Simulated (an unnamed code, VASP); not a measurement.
# Cross-check of NiO between VASP and the unnamed code, part 2 of 2

Aim: how closely do two programs agree when they are given the same cell, functional and k mesh?  The cell comes out of the VASP series on this material, whose earlier steps may have relaxed, scaled or displaced it; both programs get it as it stands.

VASP 6.6.1 and the unnamed code.

So far: The starting structure; the unnamed code: band structure, PBE with D3(BJ), DFT+U.

## Step 3: VASP: band structure, PBE with D3(BJ), DFT+U

Level of this step: PBE with D3(BJ), DFT+U (Ni d 5 eV), spin-polarised from an antiferromagnetic start; plane waves and PAW (Ni, O) (VASP).

The same cell, functional, mesh and smearing now go to VASP, with its own data sets and cutoff.

Lines of VASP's logs that name or quote its potential files are left out.

INCAR reads:

```
SYSTEM = NiO
PREC = Accurate
ENCUT = 520
EDIFF = 1E-06
NELM = 100
ISMEAR = 0
SIGMA = 0.05
LREAL = .FALSE.
ALGO = Normal
GGA = PE
IVDW = 12
NBANDS = 32
ISPIN = 2
MAGMOM = 1.688 -1.688 0 0
LDAU = .TRUE.
LDAUTYPE = 2
LDAUL = 2 -1
LDAUU = 5 0
LDAUJ = 0 0
LDAUPRINT = 1
LASPH = .TRUE.
LMAXMIX = 4
LORBIT = 11
LWAVE = .FALSE.
LCHARG = .FALSE.
KPAR = 4
```

POSCAR reads:

```
NiO
1.0
    0.0000000000      2.0829255300      2.0829255300
    2.0829255300      0.0000000000      2.0829255300
    4.1646130828      4.1646130828      0.0012379773
Ni O
2 2
Direct
    0.0000000000      0.0000000000      0.0000000000
    0.0000000000      0.0000000000      0.5000000000
    0.5000000000      0.5000000000      0.2500000000
    0.5000000000      0.5000000000      0.7500000000
```

KPOINTS reads:

```
Automatic mesh
0
Gamma
9 9 9
0 0 0
```

KPOINTS_OPT reads:

```
Line mode
16
Line-mode
Reciprocal
  0.00000000   0.00000000   0.00000000 GAMMA
  0.00000000   0.50000000   0.50000000 L

  0.00000000   0.50000000   0.50000000 L
 -0.37503717   0.31248141   0.12496283 B1

 -0.31248141   0.31248141   0.50000000 B
  0.00000000   0.00000000   0.50000000 Z

  0.00000000   0.00000000   0.50000000 Z
  0.00000000   0.00000000   0.00000000 GAMMA

  0.00000000   0.00000000   0.00000000 GAMMA
 -0.34375929   0.34375929   0.00000000 X

 -0.34375929   0.31248141   0.31248141 Q
 -0.50000000   0.00000000   0.00000000 F

 -0.50000000   0.00000000   0.00000000 F
 -0.46872212   0.00000000   0.18751859 P1

 -0.46872212   0.00000000   0.18751859 P1
  0.00000000   0.00000000   0.50000000 Z

  0.00000000   0.50000000   0.50000000 L
  0.00000000   0.46872212   0.81248141 P
```

The projector-augmented-wave data sets are Ni and O (PBE family, release 64).

On the command line:

```sh
> mpirun -np 4 vasp_std
```

Numbers of over 12 decimals in the logs are rounded to 6 here.

Output:

```text
[banner, memory and clock lines left out]
running    4 mpi-ranks, on    1 nodes
 distrk:  each k-point on    1 cores,    4 groups
 distr:  one band on    1 cores,    1 groups

 POSCAR found type information on POSCAR NiO
 POSCAR found :  2 types and       4 ions
 LDA part: xc-table for (Slater+PW92), standard interpolation
 POSCAR, INCAR and KPOINTS ok, starting setup
 FFT: planning ... GRIDC
 FFT: planning ... GRID_SOFT
 FFT: planning ... GRID
 WAVECAR not read
 entering main loop
       N       E                     dE             d eps       ncg     rms          rms(c)
DAV:   1     0.254444770739E+03    0.25444E+03   -0.14050E+04 11592   0.134E+03
DAV:   2     0.513245772384E+01   -0.24931E+03   -0.22097E+03 11144   0.314E+02
DAV:   3    -0.203287299091E+02   -0.25461E+02   -0.23889E+02 12464   0.104E+02
DAV:   4    -0.207933723207E+02   -0.46464E+00   -0.46333E+00 12640   0.143E+01
DAV:   5    -0.208015018166E+02   -0.81295E-02   -0.81287E-02 13456   0.182E+00    0.218E+01
DAV:   6    -0.197262344373E+02    0.10753E+01   -0.90239E+00 14608   0.771E+01    0.246E+01
DAV:   7    -0.205851502808E+02   -0.85892E+00   -0.28593E+00 12120   0.313E+01    0.121E+01
DAV:   8    -0.207537574642E+02   -0.16861E+00   -0.54074E-01 15480   0.101E+01    0.828E+00
DAV:   9    -0.208651270943E+02   -0.11137E+00   -0.83367E-02 13872   0.759E+00    0.175E+00
DAV:  10    -0.208709901189E+02   -0.58630E-02   -0.29197E-02 15624   0.267E+00    0.319E-01
DAV:  11    -0.208725374844E+02   -0.15474E-02   -0.12724E-02 12896   0.801E-01    0.116E-01
DAV:  12    -0.208727741388E+02   -0.23665E-03   -0.10318E-04 16312   0.109E-01    0.667E-02
DAV:  13    -0.208728644241E+02   -0.90285E-04   -0.71967E-05 15448   0.169E-01    0.284E-02
DAV:  14    -0.208728777449E+02   -0.13321E-04   -0.43602E-05 14296   0.776E-02    0.826E-03
DAV:  15    -0.208728791399E+02   -0.13949E-05   -0.37541E-06 12960   0.234E-02    0.554E-03
DAV:  16    -0.208728793839E+02   -0.24409E-06   -0.48737E-07  9232   0.133E-02
   1 F= -.21941583E+02 E0= -.21941583E+02  d E =-.145962E-21  mag=    -0.0000
 Start KPOINTS_OPT (optional k-point list driver)
k-point batch [1-85\144]
       N       E                     dE             ncg
DAV:   1     0.275404910826E+05   -0.43299E+05    11576
DAV:   2     0.664456249368E+04   -0.20896E+05    11208
DAV:   3     0.437617684240E+04   -0.22684E+04    12480
DAV:   4     0.433149769661E+04   -0.44679E+02    12344
DAV:   5     0.433067318461E+04   -0.82451E+00    13968
DAV:   6     0.433064323961E+04   -0.29945E-01    13912
DAV:   7     0.433064208344E+04   -0.11562E-02    14712
DAV:   8     0.433064205840E+04   -0.25041E-04     9240
DAV:   9     0.433064205738E+04   -0.10178E-05     8408
DAV:  10     0.433064205718E+04   -0.19985E-06     7800
k-point batch [86-144\144]
       N       E                     dE             ncg
DAV:   1     0.394998644771E+05   -0.53285E+05     8000
DAV:   2     0.249724700426E+05   -0.14527E+05     7792
DAV:   3     0.234092098311E+05   -0.15633E+04     8624
DAV:   4     0.233790412520E+05   -0.30169E+02     8936
DAV:   5     0.233784791711E+05   -0.56208E+00     9880
DAV:   6     0.233784603360E+05   -0.18835E-01    10088
DAV:   7     0.233784597441E+05   -0.59189E-03    10056
DAV:   8     0.233784597316E+05   -0.12491E-04     6600
DAV:   9     0.233784597310E+05   -0.59274E-06     6032
```

From OUTCAR (step 3):

```text
ion  position               nearest neighbor table
   1  0.000  0.000  0.000-   4 2.08   3 2.08   4 2.08   3 2.08   4 2.08   3 2.08   2 2.94   2 2.94
                             2 2.94   2 2.94   2 2.94   2 2.94
   2  0.000  0.000  0.500-   3 2.08   4 2.08   4 2.08   3 2.08   4 2.08   3 2.08   1 2.94   1 2.94
                             1 2.94   1 2.94   1 2.94   1 2.94
   3  0.500  0.500  0.250-   1 2.08   2 2.08   2 2.08   1 2.08   2 2.08   1 2.08
   4  0.500  0.500  0.750-   2 2.08   1 2.08   2 2.08   1 2.08   2 2.08   1 2.08

  LATTYP: Found a trigonal (rhomboedric) cell.
 ALAT       =     5.1000831625
 COS(alpha) =     0.8332011813

 Subroutine GETGRP returns: Found 12 space group operations
 (whereof 12 operations were pure point group operations)

The static configuration has the point symmetry D_3d.

 Found     85 irreducible k-points:

   k-points           NKPTS =     85   k-points in BZ     NKDIM =     85   number of bands    NBANDS=     32

   dimension x,y,z NGX =    24 NGY =   24 NGZ =   48
   dimension x,y,z NGXF=    48 NGYF=   48 NGZF=   96

   ENCUT  =  520.0 eV  38.22 Ry    6.18 a.u.   5.48  5.48 10.95*2*pi/ulx,y,z

   NELECT =      32.0000    total number of electrons

 k-points in reciprocal lattice and weights: Automatic mesh
   0.00000000  0.00000000  0.00000000       0.001
   0.11111111  0.00000000 -0.00000000       0.008
   0.22222222  0.00000000  0.00000000       0.008
   0.33333333  0.00000000 -0.00000000       0.008
   0.44444444  0.00000000  0.00000000       0.008
   0.11111111  0.11111111 -0.00000000       0.008
   0.22222222  0.11111111 -0.00000000       0.016
   0.33333333  0.11111111  0.00000000       0.016
   0.44444444  0.11111111 -0.00000000       0.016
[...]
0.0000 -0.0003  0.0000  0.0003  0.1775

spin component  2

  0.9802 -0.0000 -0.0000 -0.0000 -0.0000
 -0.0000  0.9802 -0.0000  0.0000  0.0000
 -0.0000 -0.0000  1.0243 -0.0000 -0.0000
 -0.0000  0.0000 -0.0000  0.9802 -0.0000
 -0.0000  0.0000 -0.0000 -0.0000  1.0243

 occupancies and eigenvectors

  o =  0.1775  v = -0.0004 -0.0002  1.0000 -0.0002 -0.0000  0.0000  0.0000  0.0000  0.0000  0.0000      0.0000  0.0000  0.0000  0.0000  0.0000  0.0000  0.0000  0.0000  0.0000  0.0000
  o =  0.1775  v = -0.0000  0.0003  0.0000 -0.0003  1.0000  0.0000  0.0000  0.0000  0.0000  0.0000      0.0000  0.0000  0.0000  0.0000  0.0000  0.0000  0.0000  0.0000  0.0000  0.0000
  o =  0.9778  v =  0.0000 -0.7071  0.0000  0.7071  0.0005  0.0000  0.0000  0.0000  0.0000  0.0000      0.0000  0.0000  0.0000  0.0000  0.0000  0.0000  0.0000  0.0000  0.0000  0.0000
  o =  0.9778  v =  0.8165  0.4083  0.0005  0.4082 -0.0000  0.0000  0.0000  0.0000  0.0000  0.0000      0.0000  0.0000  0.0000  0.0000  0.0000  0.0000  0.0000  0.0000  0.0000  0.0000
  o =  0.9778  v = -0.5774  0.5774 -0.0000  0.5774 -0.0000  0.0000  0.0000  0.0000  0.0000  0.0000      0.0000  0.0000  0.0000  0.0000  0.0000  0.0000  0.0000  0.0000  0.0000  0.0000
  o =  0.9802  v =  0.0000  0.0000  0.0000  0.0000  0.0000  0.0000  0.7071  0.0000 -0.7071 -0.0002      0.0000  0.0000  0.0000  0.0000  0.0000  0.0000  0.0000  0.0000  0.0000  0.0000
  o =  0.9802  v =  0.0000  0.0000  0.0000  0.0000  0.0000  0.8165  0.4082  0.0002  0.4083  0.0000      0.0000  0.0000  0.0000  0.0000  0.0000  0.0000  0.0000  0.0000  0.0000  0.0000
  o =  0.9802  v =  0.0000  0.0000  0.0000  0.0000  0.0000  0.5774 -0.5773  0.0000 -0.5773 -0.0000      0.0000  0.0000  0.0000  0.0000  0.0000  0.0000  0.0000  0.0000  0.0000  0.0000
  o =  1.0243  v =  0.0000  0.0000  0.0000  0.0000  0.0000  0.0001  0.0001 -1.0000  0.0001 -0.0000      0.0000  0.0000  0.0000  0.0000  0.0000  0.0000  0.0000  0.0000  0.0000  0.0000
  o =  1.0243  v =  0.0000  0.0000  0.0000  0.0000  0.0000  0.0000  0.0001 -0.0000 -0.0001  1.0000      0.0000  0.0000  0.0000  0.0000  0.0000  0.0000  0.0000  0.0000  0.0000  0.0000

 average (electrostatic) potential at core
       1 -84.1215       2 -84.1215       3 -67.6055       4 -67.6055

 E-fermi :   6.8157

 spin component 1
 k-point     1 :       0.0000    0.0000    0.0000
  band No.  band energies     occupation
    ...
     12       5.5087      1.00000
     13       5.5088      1.00000
     14       5.5165      1.00000
     15       5.6953      1.00000
     16       5.6954      1.00000
     17       9.8587      0.00000
     18      10.4342      0.00000
     19      10.4348      0.00000
     20      13.7690      0.00000
     21      18.3648      0.00000
    ...

 k-point     2 :       0.1111    0.0000   -0.0000
  band No.  band energies     occupation
    ...
     12       4.9928      1.00000
     13       5.0470      1.00000
     14       5.1101      1.00000
     15       6.0396      1.00000
     16       6.1427      1.00000
     17      10.2660      0.00000
     18      10.3393      0.00000
     19      10.7181      0.00000
     20      14.5043      0.00000
     21      18.1936      0.00000
    ...

 k-point     3 :       0.2222    0.0000    0.0000
  band No.  band energies     occupation
    ...
     12       4.6785      1.00000
     13       4.7721      1.00000
     14       4.8680      1.00000
     15       6.1532      1.00000
     16       6.3502      1.00000
     17      10.2361      0.00000
     18      10.2510      0.00000
     19      12.2562      0.00000
     20      15.6793      0.00000
     21      17.8659      0.00000
    ...

 k-point     4 :       0.3333    0.0000   -0.0000
  band No.  band energies     occupation
    ...
     12       4.4620      1.00000
     13       4.6087      1.00000
     14       4.8813      1.00000
     15       6.0712      1.00000
     16       6.1418      1.00000
     17      10.3823      0.00000
     18      10.4863      0.00000
     19      13.4087      0.00000
     20      15.3283      0.00000
     21      18.4608      0.00000
    ...

 k-point     5 :       0.4444    0.0000    0.0000
  band No.  band energies     occupation
    ...
     12       4.3437      1.00000
     13       4.3439      1.00000
     14       4.9806      1.00000
     15       5.8588      1.00000
     16       5.9941      1.00000
     17      10.5647      0.00000
     18      10.7207      0.00000
     19      13.7594      0.00000
     20      14.5171      0.00000
     21      18.3886      0.00000
    ...

 k-point     6 :       0.1111    0.1111   -0.0000
  band No.  band energies     occupation
    ...
     12       4.8618      1.00000
     13       5.5212      1.00000
     14       5.5826      1.00000
     15       5.6247      1.00000
     16       5.9225      1.00000
     17       9.9709      0.00000
     18      10.4446      0.00000
     19      11.1749      0.00000
     20      14.4501      0.00000
     21      18.2992      0.00000
    ...

 Edisp (eV)   -1.06870

  Total       0.00387     0.00387     0.00387    -0.01605     0.01605     0.01605
  in kB       0.17167     0.17167     0.17167    -0.71162     0.71162     0.71162
  external pressure =        0.17 kB  Pullay stress =        0.00 kB

  energy-cutoff  :      520.00
  volume of cell :       36.13
      direct lattice vectors                 reciprocal lattice vectors
     0.000000000  2.082925530  2.082925530    -0.240082672  0.240011305  0.240082672
     2.082925530  0.000000000  2.082925530     0.240011305 -0.240082672  0.240082672
     4.164613083  4.164613083  0.001237977     0.120077019  0.120077019 -0.120077019

 POSITION                                       TOTAL-FORCE (eV/Angst)
 -----------------------------------------------------------------------------------
      0.00000      0.00000      0.00000         0.000000      0.000000     -0.000000
      2.08231      2.08231      0.00062         0.000000      0.000000      0.000000
      2.08262      2.08262      2.08324        -0.000000     -0.000000      0.000000
      4.16492      4.16492      2.08385         0.000000     -0.000000     -0.000000
 -----------------------------------------------------------------------------------
    total drift:                                0.000000     -0.000000     -0.000000

  FREE ENERGIE OF THE ION-ELECTRON SYSTEM (eV)
  ---------------------------------------------------
  free  energy   TOTEN  =       -21.9415826009 eV

  energy  without entropy=      -21.9415826009  energy(sigma->0) =      -21.94158260

 total charge
# of ion       s       p       d       tot
------------------------------------------
    1        0.342   0.425   8.250   9.018
    2        0.342   0.425   8.250   9.018
    3        1.551   3.469   0.000   5.021
    4        1.551   3.469   0.000   5.021
--------------------------------------------------
tot          3.787   7.789  16.500  28.077

 magnetization (x)
# of ion       s       p       d       tot
------------------------------------------
    1       -0.004  -0.008   1.699   1.688
    2        0.004   0.008  -1.699  -1.688
    3        0.000   0.000   0.000   0.000
    4        0.000   0.000   0.000   0.000
--------------------------------------------------
tot          0.000   0.000   0.000   0.000

[... 1 further part left out ...]
```

The magnetic state follows from one typed start and may not be the lowest. Within 0.02 Å the cell has space group Fm-3m; at a tight tolerance the distortion that goes with the magnetic order makes it R-3m. Direct gaps are counted within one spin.

## Step 4: Comparison

Known differences besides the PAW data sets themselves: U acts on the PAW sphere in VASP and on atomic orbitals in the unnamed code, so only states and trends compare; the data sets hold 48 valence electrons in the unnamed code (default PAW (the set named soft_2) files) and 32 in VASP; the cutoff is 420 eV in the unnamed code and 520 eV in VASP; site moments are counted in spheres of each program's own size. Total energies have different zeros and are not compared.

Both answers:

| quantity | unnamed code | VASP | difference |
| --- | --- | --- | --- |
| pressure (GPa) | 7.93 | 0.02 | +7.92 |
| moment on Ni1 (μB) | 1.63 | 1.69 | -0.06 |
| moment on Ni2 (μB) | -1.63 | -1.69 | +0.06 |

The unnamed code's pressure holds a Pulay correction of 0.75 GPa; VASP's holds none.

## Step 5: VASP: single point, PBE with D3(BJ), DFT+U

A single point gives forces, pressure and levels at one fixed geometry, so differences don't come from the geometry; what else differs is listed under the comparison.

INCAR, as its differences from that of step 3:

```diff
@@ -5,3 +5,3 @@
 NELM = 100
-ISMEAR = 0
+ISMEAR = -5
 SIGMA = 0.05
@@ -26 +26,2 @@
 KPAR = 4
+NEDOS = 2001
```

POSCAR is that of step 3.

KPOINTS reads:

```
Automatic mesh
0
Gamma
14 14 14
0 0 0
```

On the command line:

```sh
> mpirun -np 4 vasp_std
```

Output:

```text
[... set-up lines as in an earlier step ...]
 entering main loop
       N       E                     dE             d eps       ncg     rms          rms(c)
DAV:   1     0.257551542838E+03    0.25755E+03   -0.13994E+04 39072   0.134E+03
DAV:   2     0.579139105388E+01   -0.25176E+03   -0.22192E+03 37704   0.316E+02
DAV:   3    -0.203156031418E+02   -0.26107E+02   -0.24462E+02 42400   0.105E+02
DAV:   4    -0.207919858854E+02   -0.47638E+00   -0.47509E+00 42896   0.145E+01
[...]
DAV:  14    -0.208728658776E+02   -0.15191E-04   -0.46246E-05 49368   0.858E-02    0.799E-03
DAV:  15    -0.208728674905E+02   -0.16129E-05   -0.48517E-06 44016   0.262E-02    0.558E-03
DAV:  16    -0.208728677023E+02   -0.21176E-06   -0.58935E-07 31808   0.145E-02
   1 F= -.21941571E+02 E0= -.21941571E+02  d E =0.000000E+00  mag=     0.0000
```

OUTCAR, selected parts (step 5):

```text
 Edisp (eV)   -1.06870

  Total       0.00508     0.00508     0.00508    -0.01590     0.01590     0.01590
  in kB       0.22544     0.22544     0.22544    -0.70503     0.70503     0.70503
  external pressure =        0.23 kB  Pullay stress =        0.00 kB

 POSITION                                       TOTAL-FORCE (eV/Angst)
 -----------------------------------------------------------------------------------
      0.00000      0.00000      0.00000        -0.000000      0.000000     -0.000000
      2.08231      2.08231      0.00062         0.000000      0.000000     -0.000000
      2.08262      2.08262      2.08324        -0.000000     -0.000000      0.000000
      4.16492      4.16492      2.08385         0.000000     -0.000000      0.000000
 -----------------------------------------------------------------------------------
    total drift:                                0.000000     -0.000000     -0.000000

  FREE ENERGIE OF THE ION-ELECTRON SYSTEM (eV)
  ---------------------------------------------------
  free  energy   TOTEN  =       -21.9415709193 eV

  energy  without entropy=      -21.9415709193  energy(sigma->0) =      -21.94157092

[... 2 parts as in an earlier step ...]

[... 2 further parts left out ...]
[key lines of the parts left out:]
E-fermi :   6.5294
```

The gap is read on the k-mesh alone, so it is an upper bound where the band edges lie off the mesh.

## Step 6: unnamed code: single point, PBE with D3(BJ), DFT+U

The same cell, functional, mesh and smearing now go to the unnamed code, which takes its cutoff from its data sets.

The cell comes out of the VASP series on this material, whose earlier steps may have relaxed, scaled or displaced it; both programs get it as it stands.

input.yaml reads:

```yaml
crystal:
  lattice:
    - [0.0, 2.08292553, 2.08292553]
    - [2.08292553, 0.0, 2.08292553]
    - [4.1646130828, 4.1646130828, 0.0012379773]
  atoms:
    - { symbol: Ni, position: [0.0, 0.0, 0.0], spin: 1.688 }
    - { symbol: Ni, position: [0.0, 0.0, 0.5], spin: -1.688 }
    - { symbol: O, position: [0.5, 0.5, 0.25] }
    - { symbol: O, position: [0.5, 0.5, 0.75] }
hamiltonian:
  xc: pbe
  pseudopotentials: { kind: paw }
  dispersion: d3bj
  hubbard: { sites: [{ species: Ni, l: d, u_eff: 5.0 }] }
magnetization:
  spin_polarized: true
kpoints:
  mp_grid: { grid: [14, 14, 14] }
scf:
  occupations: { method: tetrahedron }
output:
  forces: true
  stress: true
```

On the command line:

```sh
> dft run input.yaml --threads 2 --pin off --max-ram 4608MiB --backend cpu --events-out ev --progress --plain --runs-dir out
```

Output:

```text
Warning: output.forces, output.stress, relax.cell or npt_langevin: where a Kohn–Sham band that disperses or a degenerate level is filled in part under the method tetrahedron, the forces or the stress that this run publishes need not agree with its energy (scf.occupations.method in the input reference, under Limitations); prefer a smearing scheme for the forces or the stress
[...]
k-point 1 ↑: bands = [... 20 lower, 12.0403, 12.0623, 12.4816, 12.4816, 16.4932, 17.1385, 17.1385, 20.2920, ... 3 higher]
  k-point 2 ↑: bands = [... 20 lower, 11.9067, 11.9067, 12.6620, 12.6620, 16.7879, 17.1059, 17.1059, 20.2800, ... 3 higher]
  k-point 287 ↓: bands = [... 20 lower, 11.4633, 11.6373, 11.9883, 12.3153, 16.8753, 17.1041, 23.7187, 23.9044, ... 3 higher]
Occupation matrices written to <dir>
[key lines of the parts left out:]
SCF converged after 15 iterations
Magnetization: 0.0000 μB (24.0000 up, 24.0000 down)
Free energy (F): -12810.962055 eV
Fermi energy:    13.261144 eV
P = ⅓ Tr σ = 7.9359 GPa (79.359 kbar)
```

Wall time 15 s (2 threads of Intel Xeon Platinum 8488C (Sapphire Rapids), shared host); peak memory 0.88 GiB.

The run ends at a pressure of 7.94 GPa.

## Step 7: Comparison

Compared:

| quantity | unnamed code | VASP | difference |
| --- | --- | --- | --- |
| pressure (GPa) | 7.94 | 0.02 | +7.91 |
| gap on the k mesh (eV) | 3.041 | 3.147 | -0.107 |
| moment on Ni1 (μB) | 1.63 | 1.69 | -0.06 |
| moment on Ni2 (μB) | -1.63 | -1.69 | +0.06 |

The unnamed code's pressure holds a Pulay correction of 0.75 GPa; VASP's holds none.

## Step 8: Results

```json
{
  "difference in moment on Ni1 (band structure, PBE with D3(BJ), DFT+U)": "-0.059 μB",
  "difference in moment on Ni1 (single point, PBE with D3(BJ), DFT+U)": "-0.059 μB"
}
```

**Reading.** The difference in moment on Ni1 is -0.059 μB (band structure, PBE with D3(BJ), DFT+U). How closely two codes agree says nothing of how well the functional describes the real material.

[Lines on the potential files, build, host, timing and source positions are cut from VASP's logs without a mark.]

[Logs are printed without paths, hosts, clocks, repeated set-up lines and the standing remarks that a program may print on its own settings, such as how far it seeks lower states.]

[Hosts, paths, dates, database ids (printed as entryN), source tags and the programs' standing remarks are cut or masked in the printed files.]
